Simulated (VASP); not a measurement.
# Ca8F15 (a cell with a defect) in VASP: electric field gradients with PBE0

Aim: the electric field gradients of Ca8F15 (a cell with a defect) with PBE0.

Everything below comes from runs of VASP 6.6.1. Logs are shortened: lines on timing, memory, paths and dates and some standing lists are left out, and cuts for length are marked.

## Step 1: The cell of the first run

The cell holds a defect, 23 atoms: a = 7.666 Å, b = 7.666 Å, c = 7.666 Å, α = 60.00°, β = 60.00°, γ = 60.00°.

## Step 2: Electric field gradients, PBE0, collinear spin

POSCAR

```
Ca8F15
1.0
    0.0000000000      5.4208156114      5.4208156114
    5.4208156114      0.0000000000      5.4208156114
    5.4208156114      5.4208156114      0.0000000000
Ca F
8 15
Direct
    0.0014274552      0.0003692067     -0.0005791161
    0.0013902179      0.0004512353      0.4969913430
    0.0014292245      0.4981272129     -0.0008252060
   -0.0041088134      0.5014219940      0.5003605582
    0.4991648638      0.0004623589     -0.0007418191
    0.5022912315     -0.0047345930      0.5002370001
    0.5023639912      0.5014520814     -0.0060609792
    0.5023772106      0.5015431390      0.5002734702
    0.1258442335      0.1248075473      0.1238388100
    0.3756458801      0.3752666580      0.8734459879
    0.1291926960      0.1285543449      0.6200998045
    0.3759906046      0.8748244439      0.3739472555
    0.1295480913      0.6211377792      0.1274361045
    0.3759851039      0.8749301083      0.8733385749
    0.1294066159      0.6213269108      0.6196722509
    0.8757108477      0.3751500484      0.3736533855
    0.6220788428      0.1286687590      0.1269557853
    0.8757370324      0.3750018991      0.8737281987
    0.6222349921      0.1287167551      0.6199492646
    0.8754762837      0.8749905901      0.3735494664
    0.6217230601      0.6213267789      0.1275890037
    0.8758674048      0.8745476545      0.8738386996
    0.6258525807      0.6248586361      0.6237397504
```

INCAR.step1

```
SYSTEM = Ca8F15
PREC = Accurate
ENCUT = 520
ISMEAR = 0
SIGMA = 0.01
LREAL = Auto
LASPH = .True.
NELM = 150
ALGO = Normal
ISIF = 2
LWAVE = .True.
LCHARG = .False.
ISPIN = 2
MAGMOM = 0 0 0 0.03 0 0.03 0.03 0.03 0 0 0.01 0 0.01 0 0.01 0 0.01 0 0.01 0 0.01 0 0
LORBIT = 11
NUPDOWN = 1.0
GGA = PE
EDIFF = 1E-5
NBANDS = 114
LUSENCCL = .False.
```

INCAR.step2

```
SYSTEM = Ca8F15
PREC = Accurate
ENCUT = 520
EDIFF = 1E-8
ISMEAR = 0
SIGMA = 0.01
LREAL = Auto
LASPH = .True.
NELM = 150
ALGO = Normal
ISIF = 2
LWAVE = .False.
LCHARG = .False.
ISPIN = 2
MAGMOM = 0 0 0 0.03 0 0.03 0.03 0.03 0 0 0.01 0 0.01 0 0.01 0 0.01 0 0.01 0 0.01 0 0
LORBIT = 11
NUPDOWN = 1.0
GGA = PE
LHFCALC = .True.
AEXX = 0.25
PRECFOCK = Fast
LEFG = .True.
ISTART = 1
NBANDS = 114
LUSENCCL = .False.
```

KPOINTS

```
Automatic mesh
0
Gamma
  1 1 1
  0 0 0
```

Potentials or basis: VASP PAW PBE potentials, release 64 (Ca_sv, F).

Launch:

```console
$ cat potpaw_PBE.64/Ca_sv/POTCAR potpaw_PBE.64/F/POTCAR > POTCAR
$ cp INCAR.step1 INCAR
$ mpirun -np 1 vasp_std > vasp.out
$ cp INCAR.step2 INCAR
$ mpirun -np 1 vasp_std > vasp.out
```

OUTCAR:

```text
SYSTEM = Ca8F15
   PREC = Accurate
   ENCUT = 520
   EDIFF = 1E-8
   ISMEAR = 0
   LREAL = Auto
   LASPH = .True.
   NELM = 150
   ISIF = 2
   ISPIN = 2
   LORBIT = 11
   NUPDOWN = 1.0
   GGA = PE
   LHFCALC = .True.
   AEXX = 0.25
   PRECFOCK = Fast
   ISTART = 1

 ion  position               nearest neighbor table
   1  0.001  0.000  0.999-   9 2.34  20 2.34  14 2.34  18 2.35  22 2.36  13 2.37  11 2.37  17 2.37

   2  0.001  0.000  0.497-   9 2.34  12 2.34  16 2.35  20 2.35  22 2.36  11 2.37  15 2.37  19 2.37

   3  0.001  0.498  0.999-   9 2.34  10 2.34  18 2.34  16 2.34  22 2.36  13 2.37  15 2.38  21 2.38
[... 8 lines left out ...]
  10  0.376  0.375  0.873-   8 2.34   7 2.34   3 2.34   5 2.35
  11  0.129  0.129  0.620-   4 2.33   6 2.34   2 2.37   1 2.37
  12  0.376  0.875  0.374-   6 2.34   8 2.34   2 2.34   5 2.35
  13  0.130  0.621  0.127-   7 2.33   4 2.34   1 2.37   3 2.37
  14  0.376  0.875  0.873-   6 2.34   7 2.34   1 2.34   5 2.35
  15  0.129  0.621  0.620-   4 2.33   8 2.34   2 2.37   3 2.38
  16  0.876  0.375  0.374-   4 2.34   8 2.34   3 2.34   2 2.35
  17  0.622  0.129  0.127-   7 2.33   6 2.34   5 2.37   1 2.37
  18  0.876  0.375  0.874-   4 2.34   7 2.34   3 2.34   1 2.35
  19  0.622  0.129  0.620-   8 2.33   6 2.34   2 2.37   5 2.37
  20  0.875  0.875  0.374-   6 2.34   4 2.34   1 2.34   2 2.35
  21  0.622  0.621  0.128-   8 2.33   7 2.33   5 2.37   3 2.38
  22  0.876  0.875  0.874-   3 2.36   5 2.36   2 2.36   1 2.36
  23  0.626  0.625  0.624-   4 2.32   7 2.32   8 2.32   6 2.32

  LATTYP: Found a face centered cubic cell.
 ALAT       =    10.8416312228

  Lattice vectors:

 A1 = (   0.0000000000,   5.4208156114,   5.4208156114)
 A2 = (   5.4208156114,   0.0000000000,   5.4208156114)
 A3 = (   5.4208156114,   5.4208156114,   0.0000000000)

Analysis of symmetry for initial positions (statically):
=====================================================================
 Subroutine PRICEL returns:
 Original cell was already a primitive cell.

 Routine SETGRP: Setting up the symmetry group for a
 face centered cubic supercell.

 Subroutine GETGRP returns: Found  1 space group operations
 (whereof  1 operations were pure point group operations)
 out of a pool of 48 trial point group operations.

The static configuration has the point symmetry C_1 .

Analysis of symmetry for dynamics (positions and initial velocities):
=====================================================================
 Subroutine PRICEL returns:
 Original cell was already a primitive cell.

 Routine SETGRP: Setting up the symmetry group for a
 face centered cubic supercell.

 Subroutine GETGRP returns: Found  1 space group operations
 (whereof  1 operations were pure point group operations)
 out of a pool of 48 trial point group operations.

The dynamic configuration has the point symmetry C_1 .

Analysis of structural, dynamic, and magnetic symmetry:
=====================================================================
 Subroutine PRICEL returns:
 Original cell was already a primitive cell.

 Routine SETGRP: Setting up the symmetry group for a
 face centered cubic supercell.

 Subroutine GETGRP returns: Found  1 space group operations
 (whereof  1 operations were pure point group operations)
 out of a pool of 48 trial point group operations.

The overall configuration has the point symmetry C_1 .

 Subroutine INISYM returns: Found  1 space group operations
 (whereof  1 operations are pure point group operations),
 and found     1 'primitive' translations

----------------------------------------------------------------------------------------

                                     Primitive cell

  volume of cell :     318.5840

  direct lattice vectors                    reciprocal lattice vectors
     0.000000000  5.420815611  5.420815611    -0.092237043  0.092237043  0.092237043
     5.420815611  0.000000000  5.420815611     0.092237043 -0.092237043  0.092237043
[... 154 lines left out ...]
  ext. energy  EPLUGINS =         0.00000000
  ---------------------------------------------------
  free energy    TOTEN  =      -161.47625661 eV

  energy without entropy =     -161.47625661  energy(sigma->0) =     -161.47625661

 E-fermi :  -2.9975     XC(G=0):  -7.5511

 val. band max:        3.5230979990   @ k =   0.0000   0.0000   0.0000
 cond. band min:       6.1522872870   @ k =   0.0000   0.0000   0.0000
 fundamental gap:      2.6291892880
 Fermi energy:         3.6031446592

 spin component 1

 k-point     1 :       0.0000    0.0000    0.0000
  band No.  band energies     occupation
      1     -41.0195      1.00000
      2     -40.9896      1.00000
      3     -40.9894      1.00000
      4     -40.9883      1.00000
      5     -40.9179      1.00000
      6     -40.8969      1.00000
[... 96 lines left out ...]
    103       9.9124      0.00000
    104       9.9131      0.00000
 Fermi energy:        -2.9974576154

 spin component 2

 k-point     1 :       0.0000    0.0000    0.0000
  band No.  band energies     occupation
      1     -41.0145      1.00000
      2     -40.9856      1.00000
      3     -40.9855      1.00000
      4     -40.9843      1.00000
      5     -40.8767      1.00000
      6     -40.8553      1.00000
[... 96 lines left out ...]
    103       9.9264      0.00000
    104       9.9271      0.00000
 [bands above 104 left out]

------------------------ aborting loop because EDIFF is reached ----------------------------------------

  FORCE on cell =-STRESS in cart. coord.  units (eV):
  Direction    XX          YY          ZZ          XY          YZ          ZX
  --------------------------------------------------------------------------------------
  -------------------------------------------------------------------------------------
  Total        4.9436880      4.9494357      4.9494597     -0.0485612     -0.0475361     -0.0443053
  in kB       24.8620957     24.8910015     24.8911218     -0.2442169     -0.2390618     -0.2228141
  external PRESSURE =      24.8814063 kB  Pullay stress =       0.0000000 kB

 VOLUME and BASIS-vectors are now :
 -----------------------------------------------------------------------------
  energy-cutoff  :      520.00
  volume of cell :      318.58
      direct lattice vectors                 reciprocal lattice vectors
     0.000000000  5.420815611  5.420815611    -0.092237043  0.092237043  0.092237043
     5.420815611  0.000000000  5.420815611     0.092237043 -0.092237043  0.092237043
     5.420815611  5.420815611  0.000000000     0.092237043  0.092237043 -0.092237043

 POSITION                                       TOTAL-FORCE (eV/Angst)
 -----------------------------------------------------------------------------------
      5.41968      5.42541      0.00974        -0.019899     -0.021295     -0.011730
      2.69654      2.70163      0.00998         0.012076      0.009677     -0.013495
      8.11660      5.42409      2.70800         0.018213     -0.014642      0.012506
      5.43048      8.11090      8.11666        -0.086109      0.081297      0.089787
      5.41930      8.12268      2.70839        -0.015196      0.008086      0.012531
      8.10684      5.43452      8.11798         0.080713     -0.083729      0.086565
[... 15 lines left out ...]
      9.47768      9.48483      9.48868         0.003055     -0.001991      0.003167
      6.76842      6.77381      6.77987         0.002973      0.000714     -0.002936
 -----------------------------------------------------------------------------------
    total drift:                                0.038522      0.023973     -0.030766

  FREE ENERGIE OF THE ION-ELECTRON SYSTEM (eV)
  ---------------------------------------------------
  free  energy   TOTEN  =      -161.4762566106 eV

  energy  without entropy=     -161.4762566106  energy(sigma->0) =     -161.47625661

 Electric field gradients (V/A^2)
---------------------------------------------------------------------
 ion       V_xx      V_yy      V_zz      V_xy      V_xz      V_yz
---------------------------------------------------------------------
   1      -0.005     0.024    -0.019    -0.433    -0.212    -0.196
   2       0.013    -0.021     0.008    -0.340     0.368     0.346
   3      -0.004    -0.004     0.008     0.378    -0.512     0.359
   4       0.004    -0.011     0.007    -9.405    -9.330     9.105
   5       0.002    -0.013     0.011     0.271     0.246    -0.499
   6      -0.013     0.018    -0.005    -9.363     9.271    -9.414
[... 15 lines left out ...]
  22      -0.004     0.021    -0.018     0.028     0.013     0.042
  23      -0.016     0.016    -0.000    -0.012     0.047    -0.018
---------------------------------------------------------------------

 Electric field gradients after diagonalization (V/A^2)
 (convention: |V_zz| > |V_xx| > |V_yy|)
----------------------------------------------------------------------
 ion       V_xx      V_yy      V_zz     asymmetry (V_yy - V_xx)/ V_zz
----------------------------------------------------------------------
   1       0.443     0.131    -0.574       0.544
   2       0.379     0.324    -0.703       0.078
   3       0.514     0.322    -0.836       0.230
   4      -9.460    -9.101    18.560       0.019
   5       0.498     0.195    -0.693       0.439
   6      -9.423    -9.275    18.698       0.008
[... 15 lines left out ...]
  22      -0.045    -0.017     0.062       0.451
  23       0.052     0.004    -0.056       0.866
----------------------------------------------------------------------

           NMR quadrupolar parameters

 Cq : quadrupolar parameter    Cq=e*Q*V_zz/h
 eta: asymmetry parameters     (V_yy - V_xx)/ V_zz
 Q  : nuclear electric quadrupole moment in mb (millibarn)
----------------------------------------------------------------------
 ion       Cq(MHz)       eta       Q (mb)
----------------------------------------------------------------------
   1      -0.001       0.544       1.000
   2      -0.002       0.078       1.000
   3      -0.002       0.230       1.000
   4       0.045       0.019       1.000
   5      -0.002       0.439       1.000
   6       0.045       0.008       1.000
[... 15 lines left out ...]
  22       0.000       0.451       1.000
  23      -0.000       0.866       1.000
----------------------------------------------------------------------

 total charge

# of ion       s       p       d       tot
------------------------------------------
    1        2.019   5.876   0.183   8.078
    2        2.019   5.876   0.183   8.078
    3        2.019   5.876   0.183   8.078
    4        2.026   5.874   0.196   8.096
    5        2.019   5.876   0.183   8.078
    6        2.026   5.874   0.196   8.096
[... 15 lines left out ...]
   22        1.742   4.425   0.000   6.168
   23        1.747   4.429   0.000   6.176
--------------------------------------------------
tot         42.325 113.409   1.516 157.250

 magnetization (x)

# of ion       s       p       d       tot
------------------------------------------
    1        0.003  -0.000  -0.000   0.003
    2        0.003  -0.000  -0.000   0.003
    3        0.003  -0.000  -0.000   0.003
    4        0.010   0.004   0.021   0.036
    5        0.003  -0.000  -0.000   0.003
    6        0.010   0.004   0.022   0.036
[... 15 lines left out ...]
   22        0.002  -0.001   0.000   0.001
   23        0.004  -0.003   0.000   0.002
--------------------------------------------------
tot          0.081   0.039   0.086   0.206
```

It took 2.1 min on 1 × NVIDIA H100 80GB with 1 thread of AMD EPYC 7R13 (Zen 3), shared host; peak memory 1.5 GiB.

What came out:

```
Free energy                                           : -161.4763 eV
Pressure                                              : 2.5 GPa
Largest force                                         : 0.149 eV/Å
Net moment                                            : 1.00 μB per cell
Site moments                                          : Ca +0.00, +0.04 (each value once); F +0.00, +0.01 (each value once) μB
Largest electric field gradient by atom               : Ca -0.6, -0.7, -0.8, +18.6, +18.7 (each value once); F +0.0, -2.9, +8.2, -2.8, +0.1, -0.1 (each value once) V/Å²
Valence electrons inside the program's atomic spheres : Ca 8.08, 8.10 (each value once); F 6.17, 6.18 (each value once)
```

Forces on the atoms (eV/Å):
```
Ca  -0.020 -0.021 -0.012
Ca   0.012  0.010 -0.013
Ca   0.018 -0.015  0.013
Ca  -0.086  0.081  0.090
Ca  -0.015  0.008  0.013
Ca   0.081 -0.084  0.087
Ca   0.084  0.080 -0.080
Ca  -0.085 -0.085 -0.082
F   -0.003 -0.001  0.000
F    0.001  0.006 -0.006
F    0.001  0.004 -0.069
F   -0.001 -0.009 -0.001
F    0.001 -0.072  0.003
F    0.010  0.004 -0.006
F    0.072  0.005  0.001
F   -0.003  0.000 -0.004
F   -0.070  0.005  0.001
F    0.001  0.003 -0.003
F   -0.002  0.072 -0.005
F    0.006  0.009  0.001
F   -0.007  0.001  0.075
F    0.003 -0.002  0.003
F    0.003  0.001 -0.003
```

Electric field gradients, principal values (V/Å²):
```
atom   least  middle  greatest (by size)
1 Ca   0.131   0.443              -0.574
2 Ca   0.324   0.379              -0.703
3 Ca   0.322   0.514              -0.836
4 Ca  -9.101  -9.460              18.560
5 Ca   0.195   0.498              -0.693
6 Ca  -9.275  -9.423              18.698
7 Ca  -9.294  -9.314              18.608
8 Ca  -9.225  -9.490              18.716
 9 F   0.000  -0.018               0.019
10 F   1.364   1.503              -2.867
11 F  -3.636  -4.537               8.172
12 F   1.387   1.474              -2.862
13 F  -3.611  -4.544               8.155
14 F   1.379   1.463              -2.841
15 F  -3.655  -4.498               8.152
16 F   1.362   1.521              -2.883
17 F  -3.632  -4.545               8.177
18 F   1.350   1.503              -2.853
19 F  -3.692  -4.520               8.212
20 F   1.366   1.476              -2.842
21 F  -3.655  -4.523               8.179
22 F  -0.017  -0.045               0.062
23 F   0.004   0.052              -0.056
```

Caveat: the k points lie up to 1.00 Å⁻¹ apart; without QUAD_EFG the Cq values of the log hold for a quadrupole moment of 1 mb, not for the nuclei; the PAW data sets were made with another functional, which shifts forces and pressure a little; the total moment is fixed, so each spin has its own Fermi level.
